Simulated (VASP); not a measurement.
A run of VASP 6.6.1:

File INCAR:

```
SYSTEM = NaPdO2
ALGO     = Normal         ! electronic algorithm
EDIFF    = 1E-8           ! SCF threshold, eV
ENCUT    = 520            ! plane-wave cutoff, eV
GGA      = AM             ! functional
ISIF     = 2              ! what is computed and relaxed
ISMEAR   = -1             ! smearing method
LASPH    = .True.         ! aspherical terms in the spheres
LCHARG   = .False.        ! write CHGCAR
LEFG     = .True.       
LREAL    = .False.        ! projectors in reciprocal space
LWAVE    = .False.        ! write WAVECAR
NELM     = 100            ! most SCF steps
PREC     = Accurate       ! precision mode
SIGMA    = 0.1            ! smearing width, eV
```

Contents of NaPdO2.cif:

```cif
data_NaPdO2
_cell_length_a 6.12068722
_cell_length_b 3.16869076
_cell_length_c 5.89958178
_cell_angle_alpha 90.00000000
_cell_angle_beta 113.59466954
_cell_angle_gamma 90.00000000
_space_group_name_H-M_alt 'C2/m'
_space_group_name_Hall '-C 2y'
_space_group_IT_number 12
loop_
_space_group_symop_operation_xyz
'x,y,z'
'-x,-y,-z'
'-x,y,-z'
'x,-y,z'
'x+1/2,y+1/2,z'
'-x+1/2,-y+1/2,-z'
'-x+1/2,y+1/2,-z'
'x+1/2,-y+1/2,z'
loop_
_atom_site_label
_atom_site_type_symbol
_atom_site_symmetry_multiplicity
_atom_site_Wyckoff_symbol
_atom_site_fract_x
_atom_site_fract_y
_atom_site_fract_z
_atom_site_occupancy
Pd1 Pd 2 a 0.0000000000 0.0000000000 0.0000000000 1
Na1 Na 2 d 0.0000000000 0.5000000000 0.5000000000 1
O1 O 4 i 0.2845360000 0.0000000000 0.7887340000 1
```

The input KPOINTS:

```
k-points
0
Gamma
  5 8 5
  0 0 0
```

Contents of POSCAR:

```
Pd Na O 
 1.0000000000000000
     6.1206872199999998    0.0000000000000000    0.0000000000000000
     0.0000000000000000    3.1686907600000001    0.0000000000000000
    -2.3613888910751442    0.0000000000000000    5.4063765762305964
 Pd  Na  O  
   2   2   4
Cartesian
  0.0000000000000000  0.0000000000000000  0.0000000000000000
  3.0603436099999999  1.5843453800000000  0.0000000000000000
 -1.1806944455375721  1.5843453799999998  2.7031882881152982
  1.8796491644624278  0.0000000000000000  2.7031882881152982
 -0.1209518467833431  0.0000000000000000  4.2641930224766638
  3.8802501757081989  0.0000000000000000  1.1421835537539324
  2.9393917632166562  1.5843453800000000  4.2641930224766638
  0.8199065657081989  1.5843453800000000  1.1421835537539324
```

Potentials or basis: VASP PAW PBE potentials, release 64 (Pd, Na_pv, O).

Run with:

```sh
$ ase convert -i cif -o vasp NaPdO2.cif POSCAR
$ cat potpaw_PBE.64/Pd/POTCAR potpaw_PBE.64/Na_pv/POTCAR potpaw_PBE.64/O/POTCAR > POTCAR
$ mpirun -np 1 vasp_std > vasp.out
```

Hardware: 1 thread of Intel(R) Xeon(R) Platinum 8259CL CPU @ 2.50GHz (Skylake/Cascade Lake) (shared host).

Question: How long does it take, and how much memory?

Answer: It took 3.8 min on 1 thread of Intel(R) Xeon(R) Platinum 8259CL CPU @ 2.50GHz (Skylake/Cascade Lake), with other jobs on the host, peak memory 0.35 GiB. Counts: scf iterations 19, k points 65.
